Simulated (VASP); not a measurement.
## Lanthanum with revPBE: from relaxation to properties

What structure and properties does revPBE give Lanthanum, and how near are they to the measured ones? The steps: relaxing cell and atoms (revPBE), second relaxation, single point with fields (revPBE), band structure (revPBE), density of states (revPBE), optical spectrum (revPBE), zone-centre phonons (revPBE), field gradients at the nuclei (revPBE) and self-consistent run (revPBE) with a changed input. Left out of this account: at least 1 further run (elastic: elastic constants of a metal on too coarse a mesh). The start is a cell from a database of measured crystal structures.

Program: VASP 6.6.1. Level of theory: revPBE; plane waves and PAW (La). Results are calculated unless marked as measured.

**Measured values to reproduce.**

For La, double hexagonal close-packed (alpha) (bulk, database entry from earlier experiment), “In situ and real-time monitoring of structure formation during non-reactive sputter deposition of lanthanum and reactive sputter deposition of lanthanum nitride” (2018, pmc:6068614) quotes earlier work: lattice constant a (a of alpha-La) 3.772 Å [literature value from ICSD entry (Beaudry & Palmer 1974)].

The starting crystal is not the ambient structure of La; it is a model or a phase of other conditions.

**1. The starting structure**

Before any relaxation, the start is as follows. It takes space group P6_3/mmc (No. 194, hexagonal). Conventional cell: a = 3.750 Å, b = 3.750 Å, c = 6.070 Å, α = 90.00°, β = 90.00°, γ = 120.00°. La has 12 La at 3.73 to 3.75 Å nearest.

As a file:

```cif
data_structure
_symmetry_space_group_name_H-M 'P 1'
_symmetry_Int_Tables_number 1
_cell_length_a 3.7500
_cell_length_b 3.7500
_cell_length_c 6.0700
_cell_angle_alpha 90.000
_cell_angle_beta 90.000
_cell_angle_gamma 120.000
_cell_volume 73.92
loop_
_atom_site_label
_atom_site_type_symbol
_atom_site_fract_x
_atom_site_fract_y
_atom_site_fract_z
_atom_site_occupancy
La1 La 0.66667 0.33333 0.75000 1
La2 La 0.33333 0.66667 0.25000 1
```

**2. Relaxing cell and atoms (revPBE)**

The start need not lie at this functional's minimum. ISIF = 3 frees volume, shape and positions, and EDIFFG sets the threshold on forces and stress at which the search stops. revPBE by itself binds more weakly than PBE and expands cells; dispersion terms fitted to it are the larger for that.

INCAR

```
SYSTEM = La
PREC = Accurate
ENCUT = 400
EDIFF = 1E-06
NELM = 100
ISMEAR = -1
SIGMA = 0.05
LREAL = .FALSE.
ALGO = Normal
GGA = RE
LORBIT = 11
LWAVE = .FALSE.
LCHARG = .FALSE.
IBRION = 2
NSW = 60
ISIF = 3
EDIFFG = -0.01
```

POSCAR

```
La
1.0
    3.7500000000      0.0000000000      0.0000000000
   -1.8750000000      3.2475952642      0.0000000000
    0.0000000000      0.0000000000      6.0700000000
La
2
Direct
    0.6666666667      0.3333333333      0.7500000000
    0.3333333333      0.6666666667      0.2500000000
```

KPOINTS

```
Automatic mesh
0
Gamma
6 6 3
0 0 0
```

The projector-augmented-wave data sets are La (PBE family, release 64).

Command:

```console
$ mpirun -np 1 vasp_std
```

The log of the run:

```text
[banner, memory and clock lines left out]
running    1 mpi-ranks, on    1 nodes
 distrk:  each k-point on    1 cores,    1 groups
 distr:  one band on    1 cores,    1 groups

 POSCAR found type information on POSCAR La
 POSCAR found :  1 types and       2 ions
|                                                                             |
|               ----> ADVICE to this user running VASP <----                  |
|                                                                             |
|     You enforced a specific xc type in the INCAR file but a different       |
|     [... a line on the potential file left out ...]
|     I HOPE YOU KNOW WHAT YOU ARE DOING!                                     |
|                                                                             |

 LDA part: xc-table for (Slater+PW92), standard interpolation
 POSCAR, INCAR and KPOINTS ok, starting setup
 FFT: planning ... GRIDC
 FFT: planning ... GRID_SOFT
 FFT: planning ... GRID
 WAVECAR not read
 entering main loop
       N       E                     dE             d eps       ncg     rms          rms(c)
DAV:   1     0.237244114490E+03    0.23724E+03   -0.70792E+03   420   0.163E+03
DAV:   2     0.239836310964E+02   -0.21326E+03   -0.21178E+03   636   0.331E+02
DAV:   3    -0.546000152607E+01   -0.29444E+02   -0.29211E+02   728   0.151E+02
DAV:   4    -0.886021860560E+01   -0.34002E+01   -0.33703E+01   840   0.454E+01
DAV:   5    -0.915880925462E+01   -0.29859E+00   -0.29746E+00   680   0.125E+01    0.338E+00
DAV:   6    -0.918824480355E+01   -0.29436E-01   -0.40336E-01   840   0.553E+00    0.178E+00
DAV:   7    -0.919803749123E+01   -0.97927E-02   -0.89825E-02   776   0.259E+00    0.552E-01
DAV:   8    -0.920718412755E+01   -0.91466E-02   -0.25333E-02   792   0.119E+00    0.366E-01
DAV:   9    -0.920379331602E+01    0.33908E-02   -0.30803E-03   816   0.517E-01    0.413E-01
DAV:  10    -0.921590980922E+01   -0.12116E-01   -0.34857E-02   595   0.174E+00    0.264E-01
DAV:  11    -0.921546442203E+01    0.44539E-03   -0.57147E-03   840   0.695E-01    0.512E-02
DAV:  12    -0.921545505723E+01    0.93648E-05   -0.29079E-04   736   0.185E-01    0.230E-02
DAV:  13    -0.921544830002E+01    0.67572E-05   -0.52933E-05   832   0.928E-02    0.297E-02
DAV:  14    -0.921544060077E+01    0.76993E-05   -0.58866E-06   672   0.175E-02    0.292E-02
DAV:  15    -0.921543248476E+01    0.81160E-05   -0.26005E-06   504   0.282E-02    0.172E-02
DAV:  16    -0.921543149301E+01    0.99175E-06   -0.35135E-06   504   0.329E-02
   1 F= -.92154315E+01 E0= -.92022426E+01  d E =-.921543E+01
 curvature:   0.00 expect dE= 0.000E+00 dE for cont linesearch  0.000E+00
 trial: gam= 0.00000 g(F)=  0.500E-46 g(S)=  0.289E-01 ort = 0.000E+00 (trialstep = 0.100E+01)
 search vector abs. value=  0.289E-01
 bond charge predicted
       N       E                     dE             d eps       ncg     rms          rms(c)
DAV:   1    -0.951663204410E+01   -0.30120E+00   -0.84622E+00   728   0.315E+01    0.274E+00
DAV:   2    -0.926486707410E+01    0.25176E+00   -0.12924E+00   784   0.143E+01    0.881E-01
DAV:   3    -0.923246925191E+01    0.32398E-01   -0.15141E-01   720   0.384E+00    0.179E-01
DAV:   4    -0.923178763297E+01    0.68162E-03   -0.13323E-02   817   0.910E-01    0.130E-01
DAV:   5    -0.923183357725E+01   -0.45944E-04   -0.43347E-04   696   0.198E-01    0.108E-01
DAV:   6    -0.923188884292E+01   -0.55266E-04   -0.82110E-04   769   0.355E-01    0.172E-02
DAV:   7    -0.923188527309E+01    0.35698E-05   -0.43500E-05   840   0.698E-02    0.372E-03
DAV:   8    -0.923188223413E+01    0.30390E-05   -0.35255E-06   554   0.167E-02    0.157E-03
DAV:   9    -0.923188140997E+01    0.82416E-06   -0.43545E-07   497   0.158E-02
   2 F= -.92318814E+01 E0= -.92182015E+01  d E =-.164499E-01
[...]
3 F= -.92324315E+01 E0= -.92186983E+01  d E =-.170000E-01
[...]
4 F= -.92324534E+01 E0= -.92187261E+01  d E =-.170219E-01
[...]
5 F= -.92336643E+01 E0= -.92200625E+01  d E =-.121087E-02
[...]
6 F= -.92344510E+01 E0= -.92212202E+01  d E =-.199757E-02
 curvature:  -1.38 expect dE=-0.474E-04 dE for cont linesearch -0.469E-04
 ZBRENT: extrapolating
 opt :   2.8767  next Energy=    -9.234504 (dE=-0.205E-02)
 bond charge predicted
       N       E                     dE             d eps       ncg     rms          rms(c)
DAV:   1    -0.923547217540E+01   -0.10217E-02   -0.82947E-02   632   0.652E+00    0.148E-01
DAV:   2    -0.923475201994E+01    0.72016E-03   -0.23602E-03   721   0.606E-01    0.779E-02
DAV:   3    -0.923450528529E+01    0.24673E-03   -0.13397E-03   784   0.467E-01    0.206E-02
DAV:   4    -0.923450670273E+01   -0.14174E-05   -0.54793E-05   707   0.691E-02    0.138E-02
DAV:   5    -0.923450766548E+01   -0.96275E-06   -0.28757E-06   521   0.224E-02
   7 F= -.92345077E+01 E0= -.92214626E+01  d E =-.205422E-02
 curvature:  -1.55 expect dE=-0.702E-05 dE for cont linesearch -0.624E-05
 trial: gam= 0.00000 g(F)=  0.239E-46 g(S)=  0.453E-05 ort =-0.773E-04 (trialstep = 0.141E+01)
 search vector abs. value=  0.453E-05
 reached required accuracy - stopping structural energy minimisation
```

Run time: 54 s. Hardware: 1 MPI rank of AMD EPYC 7R43, shared host; peak memory 0.13 GiB.

The logs omit lines about the potential files and the build; timing stands in the text.

From OUTCAR (step 2):

```text
ion  position               nearest neighbor table
   1  0.667  0.333  0.750-
   2  0.333  0.667  0.250-

  LATTYP: Found a hexagonal cell.
 ALAT       =     3.7500000000
 C/A-ratio  =     1.6186666667

 Subroutine GETGRP returns: Found 24 space group operations
 (whereof 12 operations were pure point group operations)

The static configuration has the point symmetry D_3d.
 The point group associated with its full space group is D_6h.

 Found     14 irreducible k-points:

   k-points           NKPTS =     14   k-points in BZ     NKDIM =     14   number of bands    NBANDS=     15

   dimension x,y,z NGX =    24 NGY =   24 NGZ =   40
   dimension x,y,z NGXF=    48 NGYF=   48 NGZF=   80

   ENCUT  =  400.0 eV  29.40 Ry    5.42 a.u.   6.12  6.12  9.90*2*pi/ulx,y,z

   NELECT =      22.0000    total number of electrons

 k-points in reciprocal lattice and weights: Automatic mesh
   0.00000000  0.00000000  0.00000000       0.009
   0.16666667  0.00000000  0.00000000       0.056
   0.33333333  0.00000000  0.00000000       0.056
   0.50000000  0.00000000  0.00000000       0.028
   0.16666667  0.16666667  0.00000000       0.056
   0.33333333  0.16666667  0.00000000       0.111
   0.33333333  0.33333333  0.00000000       0.019
   0.00000000  0.00000000  0.33333333       0.019
   0.16666667  0.00000000  0.33333333       0.111
[...]
0.33333333  0.16666667  0.33333333       0.222
   0.33333333  0.33333333  0.33333333       0.037

 average (electrostatic) potential at core
       1 -96.9224       2 -96.9224

 E-fermi :   7.4859

 k-point     1 :       0.0000    0.0000    0.0000
  band No.  band energies     occupation
    ...
      6      -8.5912      2.00000
      7      -8.5912      2.00000
      8      -8.5030      2.00000
      9       4.3165      2.00000
     10       5.7891      2.00000
     11       8.6380      0.00000
     12       8.7226      0.00000
     13       8.7226      0.00000
     14       8.9858      0.00000
     15       9.0894      0.00000

 k-point     2 :       0.1667    0.0000    0.0000
  band No.  band energies     occupation
    ...
      6      -8.8120      2.00000
      7      -8.6174      2.00000
      8      -8.5540      2.00000
      9       4.9421      2.00000
     10       6.2939      2.00000
     11       7.7709      0.00667
     12       8.2228      0.00000
     13       8.5814      0.00000
     14       8.8071      0.00000
     15       8.9485      0.00000

 k-point     3 :       0.3333    0.0000    0.0000
  band No.  band energies     occupation
    ...
      7      -8.7034      2.00000
      8      -8.6791      2.00000
      9       6.0084      2.00000
     10       6.3600      2.00000
     11       6.9678      1.99994
     12       7.9457      0.00020
     13       8.6830      0.00000
     14       8.7097      0.00000
     15       8.7500      0.00000

  Total       -0.0019798     -0.0019798      0.0134087      0.0000000     -0.0000000      0.0000000
  in kB       -0.0407770     -0.0407770      0.2761681      0.0000000     -0.0000000      0.0000000
  external PRESSURE =       0.0648714 kB  Pullay stress =       0.0000000 kB

  energy-cutoff  :      400.00
  volume of cell :       77.79
      direct lattice vectors                 reciprocal lattice vectors
     3.855420893 -0.000000000  0.000000000     0.259375053  0.149750257 -0.000000000
    -1.927710447  3.338892436 -0.000000000     0.000000000  0.299500514 -0.000000000
     0.000000000  0.000000000  6.042937751     0.000000000  0.000000000  0.165482426

 POSITION                                       TOTAL-FORCE (eV/Angst)
 -----------------------------------------------------------------------------------
      1.92771      1.11296      4.53220         0.000000     -0.000000      0.000000
     -0.00000      2.22593      1.51073        -0.000000      0.000000      0.000000
 -----------------------------------------------------------------------------------
    total drift:                                0.000000     -0.000000      0.000000

  FREE ENERGIE OF THE ION-ELECTRON SYSTEM (eV)
  ---------------------------------------------------
  free  energy   TOTEN  =        -9.2345076655 eV

  energy  without entropy=       -9.2084174595  energy(sigma->0) =       -9.22146256

 reached required accuracy - stopping structural energy minimisation

 total charge
# of ion       s       p       d       f       tot
--------------------------------------------------
    1        2.056   5.573   0.847   0.079   8.556
    2        2.056   5.573   0.847   0.079   8.556
--------------------------------------------------
tot          4.113  11.147   1.694   0.157  17.111

[... 3 further parts left out ...]
```

CONTCAR:

```
La
   1.00000000000000
     3.8554208931901255   -0.0000000000000000    0.0000000000000000
    -1.9277104465950627    3.3388924357930043   -0.0000000000000000
     0.0000000000000000    0.0000000000000000    6.0429377514742368
  La
     2
Direct
     0.6666666667000030    0.3333333332999970    0.7500000000000000
     0.3333333332999970    0.6666666667000030    0.2500000000000000
```

The k-mesh is coarse for a metal. The PAW data sets were made with PBE, which is usual practice but a small mismatch for other functionals. The run keeps the 24 symmetry operations of its start, so it cannot find a distortion of lower symmetry.

The steps of the relaxation:

```tsv
step	energy less that of the first step (eV)	largest force (eV/Å)	pressure (GPa)	volume (Å³)
1	0.0000	0.0000	1.31	73.92
2	-0.0164	0.0000	0.16	77.21
3	-0.0170	0.0000	-0.13	78.11
4	-0.0170	0.0000	-0.08	77.96
5	-0.0182	0.0000	-0.04	77.90
6	-0.0190	0.0000	-0.01	77.82
7	-0.0191	0.0000	0.01	77.79
```

```tsv
conventional cell, symmetrised	before	after	change
a (Å)	3.750	3.855	+2.8 %
b (Å)	3.750	3.855	+2.8 %
c (Å)	6.070	6.043	-0.4 %
volume (Å³/atom)	36.96	38.89	+5.2 %
```

Final coordinates:

```xyz
2
Lattice="3.8554 0.0000 0.0000 -1.9277 3.3389 0.0000 0.0000 0.0000 6.0429" Properties=species:S:1:pos:R:3 pbc="T T T"
La    1.9277    1.1130    4.5322
La    0.0000    2.2259    1.5107
```

This step gave:

| Quantity | Value |
| --- | --- |
| electrons | 22 |
| bands | 15 |
| irreducible k-points | 14 |
| symmetry operations | 24 |
| free energy (TOTEN) | -9.235 eV |
| energy at zero smearing | -9.221 eV |
| Fermi energy | 7.486 eV |
| pressure | 0.006487 GPa |
| metallic, judged on the points sampled | yes |
| SCF cycles over all ionic steps | 57 |

It ends with forces that vanish by symmetry and a pressure of 0.01 GPa. The volume lies +5.2 % from that of the database's start.

**3. Second relaxation**

The basis stayed that of the start cell while the cell moved. A rerun from the cell reached resets it; the error of the finite cutoff stays.

INCAR is that of step 2.

POSCAR

```
La
1.0
    3.8554208932      0.0000000000      0.0000000000
   -1.9277104466      3.3388924358      0.0000000000
    0.0000000000      0.0000000000      6.0429377515
La
2
Direct
    0.6666666667      0.3333333333      0.7500000000
    0.3333333333      0.6666666667      0.2500000000
```

KPOINTS is that of step 2.

Command:

```console
$ mpirun -np 1 vasp_std
```

The log of the run:

```text
[banner, memory and clock lines left out]
running    1 mpi-ranks, on    1 nodes
 distrk:  each k-point on    1 cores,    1 groups
 distr:  one band on    1 cores,    1 groups

 POSCAR found type information on POSCAR La
 POSCAR found :  1 types and       2 ions
 [... a notice as in an earlier step ...]

 LDA part: xc-table for (Slater+PW92), standard interpolation
 POSCAR, INCAR and KPOINTS ok, starting setup
 FFT: planning ... GRIDC
 FFT: planning ... GRID_SOFT
 FFT: planning ... GRID
 WAVECAR not read
 entering main loop
       N       E                     dE             d eps       ncg     rms          rms(c)
DAV:   1     0.238541627826E+03    0.23854E+03   -0.70868E+03   428   0.161E+03
DAV:   2     0.299038162288E+02   -0.20864E+03   -0.20705E+03   628   0.339E+02
DAV:   3    -0.488641615402E+01   -0.34790E+02   -0.34288E+02   744   0.149E+02
DAV:   4    -0.885886843430E+01   -0.39725E+01   -0.39484E+01   832   0.501E+01
DAV:   5    -0.917218051426E+01   -0.31331E+00   -0.31149E+00   704   0.126E+01    0.316E+00
DAV:   6    -0.920466420398E+01   -0.32484E-01   -0.38905E-01   824   0.511E+00    0.168E+00
DAV:   7    -0.921849589802E+01   -0.13832E-01   -0.10095E-01   784   0.277E+00    0.534E-01
DAV:   8    -0.922807499831E+01   -0.95791E-02   -0.25245E-02   784   0.118E+00    0.385E-01
DAV:   9    -0.922914025597E+01   -0.10653E-02   -0.14636E-03   840   0.321E-01    0.387E-01
DAV:  10    -0.923622602036E+01   -0.70858E-02   -0.17659E-02   632   0.120E+00    0.146E-01
DAV:  11    -0.923976229546E+01   -0.35363E-02   -0.71535E-03   768   0.102E+00    0.459E-01
DAV:  12    -0.923663321087E+01    0.31291E-02   -0.54914E-03   792   0.812E-01    0.140E-01
DAV:  13    -0.923678858104E+01   -0.15537E-03   -0.37346E-04   816   0.187E-01    0.158E-01
DAV:  14    -0.923641266562E+01    0.37592E-03   -0.90329E-04   776   0.274E-01    0.356E-02
DAV:  15    -0.923640758491E+01    0.50807E-05   -0.14278E-04   840   0.997E-02    0.125E-02
DAV:  16    -0.923641001924E+01   -0.24343E-05   -0.50417E-06   688   0.234E-02    0.167E-02
DAV:  17    -0.923640862527E+01    0.13940E-05   -0.40907E-06   504   0.229E-02    0.964E-03
DAV:  18    -0.923640852945E+01    0.95812E-07   -0.13965E-06   504   0.195E-02
   1 F= -.92364085E+01 E0= -.92233647E+01  d E =-.923641E+01
 curvature:   0.00 expect dE= 0.000E+00 dE for cont linesearch  0.000E+00
 trial: gam= 0.00000 g(F)=  0.596E-47 g(S)=  0.257E-04 ort = 0.000E+00 (trialstep = 0.100E+01)
 search vector abs. value=  0.257E-04
 reached required accuracy - stopping structural energy minimisation
```

Wall time 26 s (1 MPI rank); peak memory 0.14 GiB.

OUTCAR, selected parts (step 3):

```text
  LATTYP: Found a hexagonal cell.
 ALAT       =     3.8554208932
 C/A-ratio  =     1.5673873019

 Found     14 irreducible k-points:

   dimension x,y,z NGX =    28 NGY =   28 NGZ =   40
   dimension x,y,z NGXF=    56 NGYF=   56 NGZF=   80

   ENCUT  =  400.0 eV  29.40 Ry    5.42 a.u.   6.29  6.29  9.85*2*pi/ulx,y,z

   NELECT =      22.0000    total number of electrons

 E-fermi :   7.4858

 k-point     1 :       0.0000    0.0000    0.0000
  band No.  band energies     occupation
    ...
      6      -8.5908      2.00000
      7      -8.5908      2.00000
      8      -8.5028      2.00000
      9       4.3159      2.00000
     10       5.7887      2.00000
     11       8.6373      0.00000
     12       8.7225      0.00000
     13       8.7225      0.00000
     14       8.9851      0.00000
     15       9.0593      0.00000

 k-point     2 :       0.1667   -0.0000    0.0000
  band No.  band energies     occupation
    ...
      6      -8.8116      2.00000
      7      -8.6169      2.00000
      8      -8.5537      2.00000
      9       4.9415      2.00000
     10       6.2937      2.00000
     11       7.7708      0.00667
     12       8.2226      0.00000
     13       8.5810      0.00000
     14       8.8063      0.00000
     15       8.9472      0.00000

  Total        0.0196354      0.0196354      0.0171650      0.0000000     -0.0000000      0.0000000
  in kB        0.4044155      0.4044155      0.3535354      0.0000000     -0.0000000      0.0000000
  external PRESSURE =       0.3874555 kB  Pullay stress =       0.0000000 kB

  energy-cutoff  :      400.00
  volume of cell :       77.79
      direct lattice vectors                 reciprocal lattice vectors
     3.855420893  0.000000000  0.000000000     0.259375053  0.149750257  0.000000000
    -1.927710447  3.338892436  0.000000000     0.000000000  0.299500514  0.000000000
     0.000000000  0.000000000  6.042937752     0.000000000  0.000000000  0.165482426

 POSITION                                       TOTAL-FORCE (eV/Angst)
 -----------------------------------------------------------------------------------
      1.92771      1.11296      4.53220        -0.000000      0.000000      0.000000
     -0.00000      2.22593      1.51073         0.000000      0.000000      0.000000
 -----------------------------------------------------------------------------------
    total drift:                               -0.000000      0.000000     -0.000000

  FREE ENERGIE OF THE ION-ELECTRON SYSTEM (eV)
  ---------------------------------------------------
  free  energy   TOTEN  =        -9.2364085295 eV

  energy  without entropy=       -9.2103208083  energy(sigma->0) =       -9.22336467

 total charge
# of ion       s       p       d       f       tot
--------------------------------------------------
    1        2.057   5.573   0.847   0.079   8.556
    2        2.057   5.573   0.847   0.079   8.556
--------------------------------------------------
tot          4.113  11.147   1.694   0.157  17.111

[... 5 parts as in an earlier step ...]

[... 6 further parts left out ...]
```

Little changed from the start: no atom moved by 0.005 Å and no cell edge by 0.1 %.

Numbers from this step:

```yaml
free_energy_toten: -9.236 eV
energy_at_zero_smearing: -9.223 eV
pressure: 0.03875 GPa
scf_cycles_over_all_ionic_steps: 18
```

It ends with forces that vanish by symmetry and a pressure of 0.04 GPa. The volume moved by under 0.01 %: the run met its threshold at the first step.

[end of part 1 of 4]

[Lines on the potential files, build, host, timing and source positions are cut from VASP's logs without a mark.]

[Logs are printed without paths, hosts, clocks, repeated set-up lines and the standing remarks that a program may print on its own settings, such as how far it seeks lower states.]

[Hosts, paths, dates, database ids (printed as entryN), source tags and the programs' standing remarks are cut or masked in the printed files.]

[A measured line is paired with the nearest computed mode of its activity, which favours agreement.]

[In band tables of VASP the shares of atoms and orbitals are scaled to a sum of 1 inside the atoms' spheres.]
